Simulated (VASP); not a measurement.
## Shielding tensors and field gradients of CaCl2 (Hydrophilite)

Aim: NMR shielding tensors and field gradients of CaCl2 (Hydrophilite). The cell has space group Pnnm. The start is a cell from a database of measured crystal structures.

Method: LDA; plane waves and PAW (Ca_sv, Cl), in the first sound run; inputs show where later runs differ, in VASP 6.6.1.

Most raw output is cut from this account.

The database entry behind the starting cell differs from later determinations by our own check (axes up to 0.7 % off later determinations), so it need not match the best structure at ambient conditions.

## 1. Starting point

The structure is orthorhombic, space group Pnnm (No. 58). Conventional cell: a = 6.240 Å, b = 6.430 Å, c = 4.200 Å, α = 90.00°, β = 90.00°, γ = 90.00°. Nearest to Ca lie 6 Cl at 2.70 to 2.77 Å. Nearest to Cl lie 3 Ca at 2.70 to 2.77 Å. Farther neighbours and most contacts between anions are not listed.

Coordinates:

```
Ca Cl
1.0
     6.24000    0.00000    0.00000
     0.00000    6.43000    0.00000
     0.00000    0.00000    4.20000
Ca Cl
2 4
Direct
  0.50000 0.50000 0.50000
  0.00000 0.00000 0.00000
  0.22500 0.82500 0.50000
  0.77500 0.17500 0.50000
  0.72500 0.67500 0.00000
  0.27500 0.32500 0.00000
```

## 2. Ground state

The next steps need an insulator, so the gap is checked first.

INCAR reads:

```
SYSTEM = CaCl2
PREC = Accurate
ENCUT = 400
EDIFF = 1E-07
NELM = 100
ISMEAR = 0
SIGMA = 0.01
LREAL = .FALSE.
ALGO = Normal
GGA = CA
NBANDS = 30
LORBIT = 11
LWAVE = .FALSE.
LCHARG = .FALSE.
KPAR = 4
```

POSCAR reads:

```
CaCl2
1.0
    6.2400000000      0.0000000000      0.0000000000
    0.0000000000      6.4300000000      0.0000000000
    0.0000000000      0.0000000000      4.2000000000
Ca Cl
2 4
Direct
    0.5000000000      0.5000000000      0.5000000000
    0.0000000000      0.0000000000      0.0000000000
    0.2250000000      0.8250000000      0.5000000000
    0.7750000000      0.1750000000      0.5000000000
    0.7250000000      0.6750000000      0.0000000000
    0.2750000000      0.3250000000      0.0000000000
```

KPOINTS reads:

```
Automatic mesh
0
Gamma
3 3 5
0 0 0
```

PAW data sets: Ca_sv and Cl (PBE family, release 64).

The run is started by

```
> mpirun -np 4 vasp_std
```

The job ended after 6.2 s (4 MPI ranks of AMD EPYC 9R45, shared host; peak memory 0.67 GiB; 23 s of CPU time).

The gap is read on the k-mesh alone, so it is an upper bound where the band edges lie off the mesh. The PAW data sets were made with PBE, though LDA sets exist; this is a small mismatch.

A gap read on the k-mesh alone can miss the band edges.

Numbers from this step:

| Item | Value |
| --- | --- |
| free energy (TOTEN) | -28.16 eV |
| Fermi energy | -0.6495 eV |
| pressure | -2.607 GPa |
| gap on the k-mesh | 5.120 eV |
| least direct gap on the k-mesh | 5.120 eV |

The cell has a gap of 5.12 eV on this mesh and a pressure of -2.6 GPa, which holds the misfit of the given cell and coordinates with this functional, and any error of cutoff, mesh and data sets. Forces of up to 0.21 eV/Å remain in these settings, with PBE data sets under LDA.

## 3. Shielding tensors

This step: chemical shifts by linear response (GIPAW), LDA; plane waves and PAW (Ca_sv, Cl) (VASP 6.6.1).

LCHIMAG computes the induced currents by linear response. It needs tightly converged orbitals and a cutoff well above the default; LEFG adds the field gradients at no cost.

INCAR reads:

```
SYSTEM = CaCl2
PREC = Accurate
ENCUT = 380
EDIFF = 1E-09
NELM = 100
ISMEAR = 0
SIGMA = 0.01
LREAL = .FALSE.
ALGO = Normal
GGA = CA
NBANDS = 30
LWAVE = .FALSE.
LCHARG = .FALSE.
KPAR = 4
LCHIMAG = .TRUE.
LEFG = .TRUE.
DQ = 0.001
ICHIBARE = 1
LNMR_SYM_RED = .TRUE.
```

POSCAR is that of step 2.

KPOINTS reads:

```
Automatic mesh
0
Gamma
4 4 6
0 0 0
```

The projector-augmented-wave data sets are Ca_sv and Cl (LDA family, release 64).

The run is started by

```
> mpirun -np 4 vasp_std
```

Elapsed: 7.1 min, on 4 MPI ranks; peak memory 2.5 GiB; 28 min of CPU time.

The atoms bear forces, and field gradients depend strongly on their positions.

This step gave:

- free energy (TOTEN): -27.93 eV
- Fermi energy: -0.5486 eV
- pressure: -2.630 GPa
- gap on the k-mesh: 5.123 eV
- least direct gap on the k-mesh: 5.123 eV

Valence and core; the G = 0 term is that of a spherical sample. NMR shielding, by row:

```
atom  isotropic shielding (ppm)  span (ppm)     skew  isotropic shielding without the G = 0 term (ppm)
 Ca1                      995.4       60.08  -0.1847                                             986.3
 Ca2                      995.4       60.08  -0.1847                                             986.3
 Cl3                      703.8       217.7   0.1198                                             694.6
 Cl4                      703.8       217.7   0.1198                                             694.6
 Cl5                      703.8       217.7   0.1198                                             694.6
 Cl6                      703.8       217.7   0.1198                                             694.6
```

Ordered as |Vzz| ≥ |Vxx| ≥ |Vyy|, the program's way. Electric field gradients, by row:

```
atom  Vxx (V/Å²)  Vyy (V/Å²)  Vzz (V/Å²)  asymmetry
 Ca1      -8.174      -2.785       10.96      0.492
 Ca2      -8.174      -2.785       10.96      0.492
 Cl3       36.02       15.27      -51.28      0.405
 Cl4       36.02       15.27      -51.28      0.405
 Cl5       36.02       15.27      -51.28      0.405
 Cl6       36.02       15.27      -51.28      0.405
```

## 4. Results

* Ca, isotropic shielding: 995.4 ppm
* Cl, isotropic shielding: 703.8 ppm

What this shows: At LDA the isotropic shieldings are Ca 995.4 ppm; Cl 703.8 ppm. The widest tensor is that of Cl3, with a span (largest less smallest principal value) of 218 ppm. The largest field gradient is Vzz = -51.3 V/Å² at Cl3. Shifts were not obtained, since a shift is the shielding of a reference compound, computed alike, less these values. The G = 0 term is the part set by the sample's shape, taken here for a sphere. Semilocal functionals put the empty Ca 3d states too low, a known bias of shieldings near Ca. No finer mesh was run, so convergence in it isn't shown. VASP's guide advises NLSPLINE for shieldings, which this input doesn't set; the effect wasn't tested. The cell has space group Pnnm. The atoms weren't relaxed and carry forces of up to 0.21 eV/Å at LDA in the first shielding run, so the numbers belong to the given coordinates, and a relaxation would change them.

[Lines on the potential files, build, host, timing and source positions are cut from VASP's logs without a mark.]

[Logs are printed without paths, hosts, clocks, repeated set-up lines and the standing remarks that a program may print on its own settings, such as how far it seeks lower states.]

[Hosts, paths, dates, database ids (printed as entryN), source tags and the programs' standing remarks are cut or masked in the printed files.]
